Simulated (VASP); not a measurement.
# Ta3Ru (Cmmm) in VASP: notebook, part 2 of 2

VASP 6.6.1. The steps go on from the part before.

**4. Single point, PBEsol (strain +0.015 along x and y, +0.030 along z)**

INCAR reads:

```
SYSTEM = Ta3Ru
PREC = Accurate ; ENCUT = 520
EDIFF = 1E-7 ; ISMEAR = 0
SIGMA = 0.15 ; LREAL = .FALSE.
LASPH = .TRUE. ; NELM = 60
ALGO = Fast ; ISIF = 2
LWAVE = .FALSE. ; LCHARG = .FALSE.
GGA = PS ; NBANDS = 32
```

KPOINTS reads:

```
regular mesh
0
G
  18 18 6
  0 0 0
```

POSCAR reads:

```
Ta3Ru
1.0
    1.6591416286     -2.3528176533      0.0000000000
    1.6591416286      2.3528176533      0.0000000000
    0.0000000000      0.0000000000      9.0081454770
Ta Ru
3 1
Direct
    0.5000000000      0.5000000000      0.7635524487
    0.0000000000      0.0000000000      0.5000000000
    0.5000000000      0.5000000000      0.2364475513
    0.0000000000      0.0000000000      0.0000000000
```

Potentials or basis: VASP PAW PBE potentials, release 64 (Ta_pv, Ru_pv).

The run is started by

```console
cat potpaw_PBE.64/Ta_pv/POTCAR potpaw_PBE.64/Ru_pv/POTCAR > POTCAR
mpirun -np 1 vasp_std > vasp.out
```

OUTCAR:

```text
SYSTEM = Ta3Ru
   PREC = Accurate
   ENCUT = 520
   EDIFF = 1E-7
   ISMEAR = 0
   LREAL = .FALSE.
   LASPH = .TRUE.
   NELM = 60
   ISIF = 2
   GGA = PS

 ion  position               nearest neighbor table
   1  0.500  0.500  0.764-   4 2.70   4 2.70   2 2.90   2 2.90   4 3.17   4 3.17   2 3.34   2 3.34

   2  0.000  0.000  0.500-   1 2.90   3 2.90   1 2.90   3 2.90   1 3.34   3 3.34   1 3.34   3 3.34

   3  0.500  0.500  0.236-   4 2.70   4 2.70   2 2.90   2 2.90   4 3.17   4 3.17   2 3.34   2 3.34

   4  0.000  0.000  0.000-   1 2.70   3 2.70   1 2.70   3 2.70   1 3.17   3 3.17   1 3.17   3 3.17

  LATTYP: Found a base centered orthorhombic cell.
 ALAT       =     3.3182832572
 B/A-ratio  =     1.4180933157
 C/A-ratio  =     2.7147005782

  Lattice vectors:

 A1 = (   1.6591416286,  -2.3528176533,   0.0000000000)
 A2 = (   1.6591416286,   2.3528176533,   0.0000000000)
 A3 = (   0.0000000000,   0.0000000000,   9.0081454770)

Analysis of symmetry for initial positions (statically):
=====================================================================
 Subroutine PRICEL returns:
 Original cell was already a primitive cell.

 Routine SETGRP: Setting up the symmetry group for a
 base centered orthorhombic supercell.

 Subroutine GETGRP returns: Found  8 space group operations
 (whereof  8 operations were pure point group operations)
 out of a pool of  8 trial point group operations.

The static configuration has the point symmetry D_2h.

Analysis of symmetry for dynamics (positions and initial velocities):
=====================================================================
 Subroutine PRICEL returns:
 Original cell was already a primitive cell.

 Routine SETGRP: Setting up the symmetry group for a
 base centered orthorhombic supercell.

 Subroutine GETGRP returns: Found  8 space group operations
 (whereof  8 operations were pure point group operations)
 out of a pool of  8 trial point group operations.

The dynamic configuration has the point symmetry D_2h.

 Subroutine INISYM returns: Found  8 space group operations
 (whereof  8 operations are pure point group operations),
 and found     1 'primitive' translations

----------------------------------------------------------------------------------------

                                     Primitive cell

  volume of cell :      70.3294

  direct lattice vectors                    reciprocal lattice vectors
     1.659141629 -2.352817653  0.000000000     0.301360650 -0.212511156  0.000000000
     1.659141629  2.352817653  0.000000000     0.301360650  0.212511156  0.000000000
     0.000000000  0.000000000  9.008145477     0.000000000  0.000000000  0.111010641

  length of vectors
     2.878975834  2.878975834  9.008145477     0.368753621  0.368753621  0.111010641

  position of ions in fractional coordinates (direct lattice)
     0.500000000  0.500000000  0.763552449
     0.000000000  0.000000000  0.500000000
     0.500000000  0.500000000  0.236447551
     0.000000000  0.000000000  0.000000000

  ion indices of the primitive-cell ions
   primitive index   ion index
                 1           1
                 2           2
                 3           3
                 4           4

----------------------------------------------------------------------------------------

 KPOINTS: regular mesh

Automatic generation of k-mesh.
 Grid dimensions read from file:
 generate k-points for:   18   18    6

 Generating k-lattice:

  Cartesian coordinates                     Fractional coordinates (reciprocal lattice)
     0.016742258 -0.011806175  0.000000000     0.055555556  0.000000000  0.000000000
     0.016742258  0.011806175  0.000000000     0.000000000  0.055555556  0.000000000
     0.000000000  0.000000000  0.018501773     0.000000000  0.000000000  0.166666667

  Length of vectors
     0.020486312  0.020486312  0.018501773

  Shift w.r.t. Gamma in fractional coordinates (k-lattice)
     0.000000000  0.000000000  0.000000000

 Subroutine IBZKPT returns following result:
 ===========================================

 Found    364 irreducible k-points:

 Following reciprocal coordinates:
            Coordinates               Weight
  0.000000  0.000000  0.000000      1.000000
  0.055556  0.000000  0.000000      4.000000
  0.111111  0.000000  0.000000      4.000000
  0.166667  0.000000  0.000000      4.000000
  0.222222  0.000000  0.000000      4.000000
  0.277778 -0.000000  0.000000      4.000000
[... 16 lines left out ...]
 -0.277778  0.055556  0.000000      4.000000
 -0.222222  0.055556  0.000000      4.000000
 [... further k-points ...]
   k-points           NKPTS =    364   k-points in BZ     NKDIM =    364   number of bands    NBANDS=     32
   number of dos      NEDOS =    301   number of ions     NIONS =      4
   total plane-waves  NPLWV =  40320
   dimension x,y,z NGX =    24 NGY =   24 NGZ =   70
   dimension x,y,z NGXF=    48 NGYF=   48 NGZF=  140
   ions per type =               3   1
   NGX,Y,Z   is equivalent  to a cutoff of  13.86, 13.86, 12.92 a.u.
   NGXF,Y,Z  is equivalent  to a cutoff of  27.72, 27.72, 25.84 a.u.
 SYSTEM =  Ta3Ru
   PREC   = accura    normal or accurate (medium, high low for compatibility)
   ISTART =      0    job   : 0-new  1-cont  2-samecut
   ICHARG =      2    charge: 1-file 2-atom 10-const
   ISPIN  =      1    spin polarized calculation?
   LNONCOLLINEAR =      F non collinear calculations
   LSORBIT =      F    spin-orbit coupling
   LASPH  =      T    aspherical Exc in radial PAW
   ENCUT  =  520.0 eV  38.22 Ry    6.18 a.u.   5.35  5.35 16.75*2*pi/ulx,y,z
   NELM   =     60;   NELMIN=  2; NELMDL= -5     # of ELM steps
   EDIFF  = 0.1E-06   stopping-criterion for ELM
   LREAL  =      F    real-space projection
   EDIFFG = 0.1E-05   stopping-criterion for IOM
   NSW    =      0    number of steps for IOM
   IBRION =     -1    ionic relax: 0-MD 1-quasi-New 2-CG
   NFREE  =      0    steps in history (QN), initial steepest desc. (CG)
   ISIF   =      2    stress and relaxation
   ISYM   =      2    0-nonsym 1-usesym 2-fastsym
   POTIM  = 0.5000    time-step for ionic-motion
   TEBEG  =    0.0;   TEEND  =   0.0 temperature during run
   PSTRESS=    0.0 pullay stress
   NELECT =      47.0000    total number of electrons
   NUPDOWN=      -1.0000    fix difference up-down
   EMIN   =  10.00;   EMAX   =-10.00  energy-range for DOS
   EFERMI =   0.00;   METHOD = LEGACY
   ISMEAR =     0;   SIGMA  =   0.15  broadening in eV -4-tet -1-fermi 0-gaus
   EFERMI_NEDOS =   21; number of points for ismear=-14 and -15
   IALGO  =     68    algorithm
   IMIX   =      4    mixing-type and parameters
     AMIX     =   0.40;   BMIX     =  1.00
     AMIX_MAG =   1.60;   BMIX_MAG =  1.00
  volume/ion in A,a.u.               =      17.58       118.65
  Fermi-wavevector in a.u.,A,eV,Ry     =   1.431293  2.704751 27.872873  2.048598
  Thomas-Fermi vector in A             =   2.551045
   LORBIT       =      0    0 simple, 1 ext, 2 COOP (PROOUT), +10 PAW based schemes
   GGA     = PS    functional components
   LHFCALC =     F    Hartree Fock is set to
   AEXX    =    0.0000 exact exchange contribution
   IVDW    =     0    specifies the selected vdW correction
   LEPSILON=     F    determine dielectric tensor
   LRPA    =     F    only Hartree local field effects (RPA)
 non-spin polarized calculation
 RMM-DIIS sequential band-by-band and
 Gauss-broadening in eV      SIGMA  =   0.15
  energy-cutoff  :      520.00
  volume of cell :       70.33
 maximum number of plane-waves:      1920
 NGX is ok and might be reduce to    24
   NGX = 11   NGY = 11   NGZ = 33

 number of electron      47.0000001 magnetization

 Free energy of the ion-electron system (eV)
  ---------------------------------------------------
  ext. energy  EPLUGINS =         0.00000000
  ---------------------------------------------------
  free energy    TOTEN  =       -48.05588506 eV

  energy without entropy =      -48.00705370  energy(sigma->0) =      -48.03146938

 E-fermi :   6.5770     XC(G=0): -12.8315

 val. band max:        6.5751754530   @ k =   0.2778   0.1111   0.0000
 cond. band min:       6.5780006677   @ k =   0.1111   0.1111   0.0000
 fundamental gap:      0.0028252146
 Fermi energy:         6.5770104688

 k-point     1 :       0.0000    0.0000    0.0000
  band No.  band energies     occupation
      1     -36.1581      2.00000
      2     -35.9929      2.00000
      3     -35.8166      2.00000
      4     -27.7643      2.00000
      5     -27.5507      2.00000
      6     -27.1658      2.00000
[... 829 lines left out ...]
     31       9.7498      0.00000
     32      10.1565      0.00000

 [... further k-points ...]
[... 5 lines left out ...]
  --------------------------------------------------------------------------------------
  -------------------------------------------------------------------------------------
  Total       -5.2814977     -4.7017128     -6.3597149      0.0000000      0.0000000      0.0000000
  in kB     -120.3179890   -107.1098864   -144.8808923      0.0000000      0.0000000      0.0000000
  external PRESSURE =    -124.1029225 kB  Pullay stress =       0.0000000 kB

 VOLUME and BASIS-vectors are now :
 -----------------------------------------------------------------------------
  energy-cutoff  :      520.00
  volume of cell :       70.33
      direct lattice vectors                 reciprocal lattice vectors
     1.659141629 -2.352817653  0.000000000     0.301360650 -0.212511156  0.000000000
     1.659141629  2.352817653  0.000000000     0.301360650  0.212511156  0.000000000
     0.000000000  0.000000000  9.008145477     0.000000000  0.000000000  0.111010641

 POSITION                                       TOTAL-FORCE (eV/Angst)
 -----------------------------------------------------------------------------------
      1.65914      0.00000      6.87819         0.000000     -0.000000      0.159519
      0.00000      0.00000      4.50407        -0.000000      0.000000      0.000000
      1.65914      0.00000      2.12995        -0.000000     -0.000000     -0.159519
      0.00000      0.00000      0.00000        -0.000000     -0.000000      0.000000
 -----------------------------------------------------------------------------------
    total drift:                                0.000000     -0.000000      0.000000

  FREE ENERGIE OF THE ION-ELECTRON SYSTEM (eV)
  ---------------------------------------------------
  free  energy   TOTEN  =       -48.0558850631 eV

  energy  without entropy=      -48.0070537014  energy(sigma->0) =      -48.03146938
```

OSZICAR:

```text
N       E                     dE             d eps       ncg     rms          rms(c)
DAV:   1     0.475010959579E+03    0.47501E+03   -0.25960E+04 23304   0.151E+03
DAV:   2    -0.329636179761E+02   -0.50797E+03   -0.49110E+03 25824   0.467E+02
DAV:   3    -0.505928954807E+02   -0.17629E+02   -0.16814E+02 29472   0.824E+01
[... 12 lines left out ...]
RMM:  16    -0.480558832257E+02   -0.12944E-04   -0.24119E-04 28912   0.822E-02    0.347E-02
RMM:  17    -0.480558847188E+02   -0.14931E-05   -0.95302E-05 32289   0.393E-02    0.111E-02
RMM:  18    -0.480558857359E+02   -0.10171E-05   -0.14220E-05 33943   0.151E-02    0.114E-02
RMM:  19    -0.480558850694E+02    0.66648E-06   -0.18161E-06 29125   0.744E-03    0.165E-03
RMM:  20    -0.480558850631E+02    0.62710E-08   -0.58101E-07 24573   0.354E-03
   1 F= -.48055885E+02 E0= -.48031469E+02  d E =-.488314E-01
```

stdout:

```text
POSCAR found type information on POSCAR TaRu
 POSCAR found :  2 types and       4 ions
 scaLAPACK will be used
 -----------------------------------------------------------------------------
|                                                                             |
|                                                                             |
|     You enforced a specific xc type in the INCAR file but a different       |
|     I HOPE YOU KNOW WHAT YOU ARE DOING!                                     |
|                                                                             |
 -----------------------------------------------------------------------------

 LDA part: xc-table for (Slater+PW92), standard interpolation
 POSCAR, INCAR and KPOINTS ok, starting setup
 FFT: planning ... GRIDC
 FFT: planning ... GRID_SOFT
 FFT: planning ... GRID
 WAVECAR not read
 entering main loop
WARNING in EDDRMM: call to ZHEGV failed, returncode =   8  4     32
WARNING in EDDRMM: call to ZHEGV failed, returncode =   6  3     32
```

It took 13 min on 1 thread of Intel Xeon Platinum 8488C (Sapphire Rapids), shared host; peak memory 0.74 GiB.

Results:

```
Free energy            : -48.0559 eV
Pressure               : -12.4 GPa
Largest force          : 0.160 eV/Å
Band gap on the k mesh : zero (an odd number of electrons rules out a gap without spin polarisation)
```

Forces in eV/Å, atoms in the order of the input:
```
Ta   0.000  0.000  0.160
Ta   0.000  0.000  0.000
Ta   0.000  0.000 -0.160
Ru   0.000  0.000  0.000
```

Stress tensor (GPa, compression positive):
```
-12.03   0.00   0.00
  0.00 -10.71   0.00
  0.00   0.00 -14.49
```

Caveat: the cell differs from its parent crystal (strain +0.015 along x and y, +0.030 along z); the cell stands under tension; the PAW data sets were made with another functional, which shifts forces and pressure a little; spin-orbit coupling is left out, which moves the levels of the heavy elements.

**5. Overview**

| cell | further INCAR settings | gap on the mesh (eV) | pressure (GPa) | largest force (eV/Å) |
| --- | --- | --- | --- | --- |
| a = 2.922, b = 2.922, c = 9.008 Å, angles 90.0, 90.0, 109.6°, 4 atoms | ALGO = Fast; EDIFF = 1e-06; NBANDS = 32 | none | -17.3 | 0.20 |
| a = 2.922, b = 2.922, c = 8.746 Å, angles 90.0, 90.0, 109.6°, 4 atoms | ALGO = Fast; EDIFF = 1e-07; NBANDS = 32 | none | -11.7 | 0.13 |
| a = 2.879, b = 2.879, c = 9.008 Å, angles 90.0, 90.0, 109.6°, 4 atoms | ALGO = Fast; EDIFF = 1e-07; NBANDS = 32 | none | -12.4 | 0.16 |

Alike in all rows: task single point; level PBEsol; potentials or basis VASP PAW PBE potentials, release 64 (Ta_pv, Ru_pv); no spin polarisation; k mesh 18 × 18 × 6; cutoff (eV) 520; smearing gaussian 0.15 eV.

Caveats: the cell stands under tension; the PAW data sets were made with another functional, which shifts forces and pressure a little; spin-orbit coupling is left out, which moves the levels of the heavy elements.

Absolute energies hang on the potentials; compare differences alone.
